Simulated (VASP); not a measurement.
# Ca2Ru2O7: energy above the fitted minimum against volume, fitted and tested on a withheld row

System: Ca2Ru2O7, 4 Ca, 4 Ru and 14 O in the cell, space group Fd-3m. From the study “Ca2Ru2O7 with r2SCAN: from relaxation to properties”.

Method: Birch-Murnaghan fit, r2SCAN; plane waves and PAW (VASP 6.6.1). Spin-orbit coupling is left out; it would split some degenerate bands. The k-sampling is coarse for a metal, so the Fermi level, pressures and the shape of the cell carry errors. Magnetism was not tested. No search among competing phases was made, and a listed structure need not be the one stable at ambient conditions. All values are for a static lattice at zero temperature.

The table, with one value held back:

```tsv
volume (Å³/atom)	energy above the fitted minimum (eV/atom)
11.268	0.03046
11.508	0.01327
11.748	0.00338
11.987	0.00000
12.227	0.00252
12.467	?
12.707	0.02277
```

**Question.** What energy above the fitted minimum should the row at volume = 12.467 Å³/atom hold? Fit a suitable law to the other rows.

**Law.** Energy against volume follows the Birch–Murnaghan form, which is a polynomial in the Eulerian strain: third order, a cubic in t = (V/11.987)^(−2/3) − 1. In symbols, E = c0 + c1 t + c2 t² + c3 t³, with energy above the fitted minimum in eV/atom.

**Fit.** Least squares on 6 rows gives c0 = 1.7475e-5, c1 = 0.0253888, c2 = 16.4341 and c3 = 3.32277.

```tsv
volume (Å³/atom)	t	computed	fit	computed − fit
11.268	0.042099	0.03046	0.030461	-0.000001
11.508	0.02756	0.01327	0.013269	0.000001
11.748	0.013517	0.00338	0.003372	0.000008
11.987	0	0.00000	0.000017	-0.000017
12.227	-0.013129	0.00252	0.002509	0.000011
12.707	-0.03814	0.02277	0.022771	-0.000001
```

The slope vanishes at t = -7.73e-4, so the minimum lies at V = 11.987 × (1 + t)^(−3/2) = 12 Å³/atom. There B = V d²E/dV² = (4/9)(1 + t)² (d²E/dt²) / V = 195 GPa.

**Prediction.** At volume = 12.467 Å³/atom, t = -0.025835, so the law predicts 0.010273 eV/atom. The computed value is 0.01027 eV/atom, within one unit of its last digit of the prediction. The row lies between fitted rows, so this is an interpolation. The miss is of the size of the rounding of the printed values.

Wall times in the study that this comes from, which may hold more runs than are used here (VASP, r2SCAN, Ca2Ru2O7, 22 atoms, cutoff 520 eV), all on 8 MPI ranks of Intel Xeon 6975P-C (Granite Rapids), shared host:

| run | k-mesh | runs | wall time |
| --- | --- | --- | --- |
| cell relaxation | 4×4×4 | 2 | 2 to 8.6 min each |
| SCF | 4×4×4 | 8 | 2.2 to 2.8 min each |
| SCF and bands | 4×4×4 | 1 | 22 min |
| SCF and DOS | 6×6×6 | 1 | 5.7 min |
| SCF and optical response | 6×6×6 | 1 | 10 min |

[Lines on the potential files, build, host, timing and source positions are cut from VASP's logs without a mark.]

[Logs are printed without paths, hosts, clocks, repeated set-up lines and the standing remarks that a program may print on its own settings, such as how far it seeks lower states.]

[Hosts, paths, dates, database ids (printed as entryN), source tags and the programs' standing remarks are cut or masked in the printed files.]

[A measured line is paired with the nearest computed mode of its activity, which favours agreement.]

[In band tables of VASP the shares of atoms and orbitals are scaled to a sum of 1 inside the atoms' spheres.]
